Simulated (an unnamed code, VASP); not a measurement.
# Cross-check of ZrSe2 between VASP and the unnamed code

Aim: how closely do two programs agree when they are given the same cell, functional and k mesh?

Method: plane waves, with VASP 6.6.1 beside it; band structure at B3LYP, in the unnamed code.

## 1. The structure

The structure is trigonal, space group P-3m1 (No. 164). The conventional cell has a = 3.811 Å, b = 3.811 Å, c = 6.400 Å, α = 90.00°, β = 90.00°, γ = 120.00°. Nearest to Zr lie 6 Se at 2.70 Å. Nearest to Se lie 3 Zr at 2.70 Å. Farther neighbours and most contacts between anions are not listed.

Structure file:

```xyz
3
Lattice="3.8112 0.0000 0.0000 -1.9056 3.3006 0.0000 0.0000 0.0000 6.3999" Properties=species:S:1:pos:R:3 pbc="T T T"
Zr    0.0000    0.0000    0.0000
Se    1.9056    1.1002    4.8376
Se    0.0000    2.2004    1.5623
```

## 2. VASP: band structure, B3LYP

Levels along a path test the potential and the projectors away from the mesh points.

Lines of VASP's logs that name or quote its potential files are left out.

Input file INCAR:

```
SYSTEM = ZrSe2
PREC = Accurate
ENCUT = 400
EDIFF = 1E-06
NELM = 100
ISMEAR = 0
SIGMA = 0.02
LREAL = .FALSE.
ALGO = Normal
LHFCALC = .TRUE.
AEXX = 0.2
GGA = B3
AGGAX = 0.72
AGGAC = 0.81
ALDAC = 0.19
LASPH = .TRUE.
NBANDS = 18
PRECFOCK = Fast
HFRCUT = -1
LORBIT = 11
LWAVE = .FALSE.
LCHARG = .FALSE.
KPAR = 4
```

Input file POSCAR:

```
ZrSe2
1.0
    3.8111525102      0.0000000000      0.0000000000
   -1.9055762551      3.3005548915      0.0000000000
    0.0000000000      0.0000000000      6.3999068900
Zr Se
1 2
Direct
    0.0000000000      0.0000000000      0.0000000000
    0.6666666700      0.3333333300      0.7558824100
    0.3333333300      0.6666666700      0.2441175900
```

Input file KPOINTS:

```
Automatic mesh
0
Gamma
4 4 2
0 0 0
```

Input file KPOINTS_OPT:

```
Line mode
6
Line-mode
Reciprocal
  0.00000000   0.00000000   0.00000000 GAMMA
  0.50000000   0.00000000   0.00000000 M

  0.50000000   0.00000000   0.00000000 M
  0.33333333   0.33333333   0.00000000 K

  0.33333333   0.33333333   0.00000000 K
  0.00000000   0.00000000   0.00000000 GAMMA

  0.00000000   0.00000000   0.00000000 GAMMA
  0.00000000   0.00000000   0.50000000 A

  0.00000000   0.00000000   0.50000000 A
  0.50000000   0.00000000   0.50000000 L

  0.50000000   0.00000000   0.50000000 L
  0.33333333   0.33333333   0.50000000 H

  0.33333333   0.33333333   0.50000000 H
  0.00000000   0.00000000   0.50000000 A

  0.50000000   0.00000000   0.50000000 L
  0.50000000   0.00000000   0.00000000 M

  0.33333333   0.33333333   0.00000000 K
  0.33333333   0.33333333   0.50000000 H
```

PAW data sets: Zr_sv and Se (PBE family, release 64).

Started as:

```sh
$ mpirun -np 4 vasp_std
```

Numbers of over 12 decimals in the logs are rounded to 6 here.

Output:

```text
[banner, memory and clock lines left out]
running    4 mpi-ranks, on    1 nodes
 distrk:  each k-point on    1 cores,    4 groups
 distr:  one band on    1 cores,    1 groups

 POSCAR found type information on POSCAR ZrSe
 POSCAR found :  2 types and       3 ions
|                                                                             |
|               ----> ADVICE to this user running VASP <----                  |
|                                                                             |
|     You enforced a specific xc type in the INCAR file but a different       |
|     [... a line on the potential file left out ...]
|     I HOPE YOU KNOW WHAT YOU ARE DOING!                                     |
|                                                                             |

 LDA part: xc-table for (Slater(with rela. corr.)+VWN3), standard interpolation
 found WAVECAR, reading the header
 POSCAR, INCAR and KPOINTS ok, starting setup
 FFT: planning ... GRIDC
 FFT: planning ... GRID_SOFT
 FFT: planning ... GRID
 HFRCUT set to (new)   8.504056
 reading WAVECAR
 the WAVECAR file was read successfully
 initial charge from wavefunction
 entering main loop
       N       E                     dE             d eps       ncg     rms          rms(c)
DAV:   1    -0.225116833616E+02   -0.22512E+02   -0.10527E+00   312   0.666E+00    0.198E+00
DAV:   2    -0.224567750956E+02    0.54908E-01   -0.99100E-02   298   0.246E+00    0.122E+00
DAV:   3    -0.224570845621E+02   -0.30947E-03   -0.64221E-02   326   0.122E+00    0.793E-01
DAV:   4    -0.224589463926E+02   -0.18618E-02   -0.41086E-03   350   0.411E-01    0.500E-01
DAV:   5    -0.224582496332E+02    0.69676E-03   -0.21876E-03   310   0.289E-01    0.282E-01
DAV:   6    -0.224583867385E+02   -0.13711E-03   -0.51511E-04   370   0.112E-01    0.156E-01
DAV:   7    -0.224583625065E+02    0.24232E-04   -0.47503E-05   314   0.460E-02    0.954E-02
DAV:   8    -0.224583634692E+02   -0.96274E-06   -0.29958E-05   360   0.249E-02    0.571E-02
DAV:   9    -0.224583652738E+02   -0.18046E-05   -0.22515E-06   270   0.106E-02    0.321E-02
DAV:  10    -0.224583655505E+02   -0.27669E-06   -0.10250E-06   194   0.718E-03
   1 F= -.22458366E+02 E0= -.22458366E+02  d E =-.531735E-68
 Start KPOINTS_OPT (optional k-point list driver)
k-point batch [1-8\54]
       N       E                     dE             ncg
DAV:   1    -0.753084970318E+03   -0.42423E+04      288
DAV:   2    -0.214154507279E+04   -0.13885E+04      358
DAV:   3    -0.226108648946E+04   -0.11954E+03      524
DAV:   4    -0.226456465166E+04   -0.34782E+01      380
DAV:   5    -0.226466089368E+04   -0.96242E-01      454
DAV:   6    -0.226466371401E+04   -0.28203E-02      432
DAV:   7    -0.226466375486E+04   -0.40855E-04      456
DAV:   8    -0.226466375574E+04   -0.88096E-06      342
[...]
k-point batch [49-54\54]
       N       E                     dE             ncg
DAV:   1     0.718266289858E+03   -0.52953E+04      224
DAV:   2    -0.263150422832E+03   -0.98142E+03      252
DAV:   3    -0.330973247273E+03   -0.67823E+02      348
DAV:   4    -0.333126573010E+03   -0.21533E+01      288
DAV:   5    -0.333189086970E+03   -0.62514E-01      302
DAV:   6    -0.333191145452E+03   -0.20585E-02      320
DAV:   7    -0.333191182608E+03   -0.37156E-04      304
DAV:   8    -0.333191183326E+03   -0.71870E-06      256
```

From OUTCAR (step 2):

```text
ion  position               nearest neighbor table
   1  0.000  0.000  0.000-   2 2.70   3 2.70   3 2.70   2 2.70   2 2.70   3 2.70
   2  0.667  0.333  0.756-   1 2.70   1 2.70   1 2.70
   3  0.333  0.667  0.244-   1 2.70   1 2.70   1 2.70

  LATTYP: Found a hexagonal cell.
 ALAT       =     3.8111525102
 C/A-ratio  =     1.6792576190

 Subroutine GETGRP returns: Found 12 space group operations
 (whereof 12 operations were pure point group operations)

The static configuration has the point symmetry D_3d.

 Found      8 irreducible k-points:

   k-points           NKPTS =      8   k-points in BZ     NKDIM =     32   number of bands    NBANDS=     18

   dimension x,y,z NGX =    28 NGY =   28 NGZ =   42
   dimension x,y,z NGXF=    56 NGYF=   56 NGZF=   84

   ENCUT  =  400.0 eV  29.40 Ry    5.42 a.u.   6.22  6.22 10.44*2*pi/ulx,y,z

   NELECT =      24.0000    total number of electrons

 k-points in reciprocal lattice and weights: Automatic mesh
   0.00000000  0.00000000  0.00000000       0.031
   0.25000000 -0.00000000  0.00000000       0.188
   0.50000000 -0.00000000  0.00000000       0.094
   0.25000000  0.25000000  0.00000000       0.188
   0.00000000  0.00000000  0.50000000       0.031
   0.25000000 -0.00000000  0.50000000       0.188
   0.50000000 -0.00000000  0.50000000       0.094
   0.25000000  0.25000000  0.50000000       0.188

  exchange ACFDT corr.  =         0.00000000  see jH, gK, PRB 81, 115126

 average (electrostatic) potential at core
       1 -76.8462       2 -50.2106       3 -50.2106

 E-fermi :   3.5892

 k-point     1 :       0.0000    0.0000    0.0000
  band No.  band energies     occupation
    ...
      8       0.4565      2.00000
      9       0.4565      2.00000
     10       3.2332      2.00000
     11       3.3443      2.00000
     12       3.3443      2.00000
     13       5.5951      0.00000
     14       5.5951      0.00000
     15       6.1890      0.00000
     16       8.8943      0.00000
     17       8.8943      0.00000
    ...

 k-point     2 :       0.2500   -0.0000    0.0000
  band No.  band energies     occupation
    ...
      8      -0.0479      2.00000
      9       0.5489      2.00000
     10       0.6837      2.00000
     11       2.2785      2.00000
     12       2.7422      2.00000
     13       5.4196      0.00000
     14       6.7028      0.00000
     15       6.9276      0.00000
     16       8.6887      0.00000
     17       8.9630      0.00000
    ...

 k-point     3 :       0.5000   -0.0000    0.0000
  band No.  band energies     occupation
    ...
      8       0.2021      2.00000
      9       0.5875      2.00000
     10       0.6483      2.00000
     11       1.2558      2.00000
     12       2.0049      2.00000
     13       5.0887      0.00000
     14       7.1315      0.00000
     15       7.5132      0.00000
     16       9.4604      0.00000
     17       9.5735      0.00000
    ...

  energy-cutoff  :      400.00
  volume of cell :       80.50
      direct lattice vectors                 reciprocal lattice vectors
     3.811152510  0.000000000  0.000000000     0.262387820  0.151489679  0.000000000
    -1.905576255  3.300554892  0.000000000     0.000000000  0.302979357  0.000000000
     0.000000000  0.000000000  6.399906890     0.000000000  0.000000000  0.156252273

 POSITION                                       TOTAL-FORCE (eV/Angst)
 -----------------------------------------------------------------------------------
      0.00000      0.00000      0.00000         0.000000      0.000000      0.000000
      1.90558      1.10018      4.83758        -0.000000     -0.000000     -0.064226
     -0.00000      2.20037      1.56233         0.000000      0.000000      0.064226
 -----------------------------------------------------------------------------------
    total drift:                               -0.000000      0.000000      0.000000

  FREE ENERGIE OF THE ION-ELECTRON SYSTEM (eV)
  ---------------------------------------------------
  free  energy   TOTEN  =       -22.4583655505 eV

  energy  without entropy=      -22.4583655505  energy(sigma->0) =      -22.45836555

 total charge
# of ion       s       p       d       tot
------------------------------------------
    1        2.165   6.014   1.360   9.539
    2        1.477   2.476   0.026   3.979
    3        1.477   2.476   0.026   3.979
--------------------------------------------------
tot          5.119  10.966   1.412  17.496

[... 3 further parts left out ...]
```

Spin-orbit coupling is off here; it would split degenerate levels.

(Continued in part 2 of 2.)

[Lines on the potential files, build, host, timing and source positions are cut from VASP's logs without a mark.]

[Logs are printed without paths, hosts, clocks, repeated set-up lines and the standing remarks that a program may print on its own settings, such as how far it seeks lower states.]

[Hosts, paths, dates, database ids (printed as entryN), source tags and the programs' standing remarks are cut or masked in the printed files.]
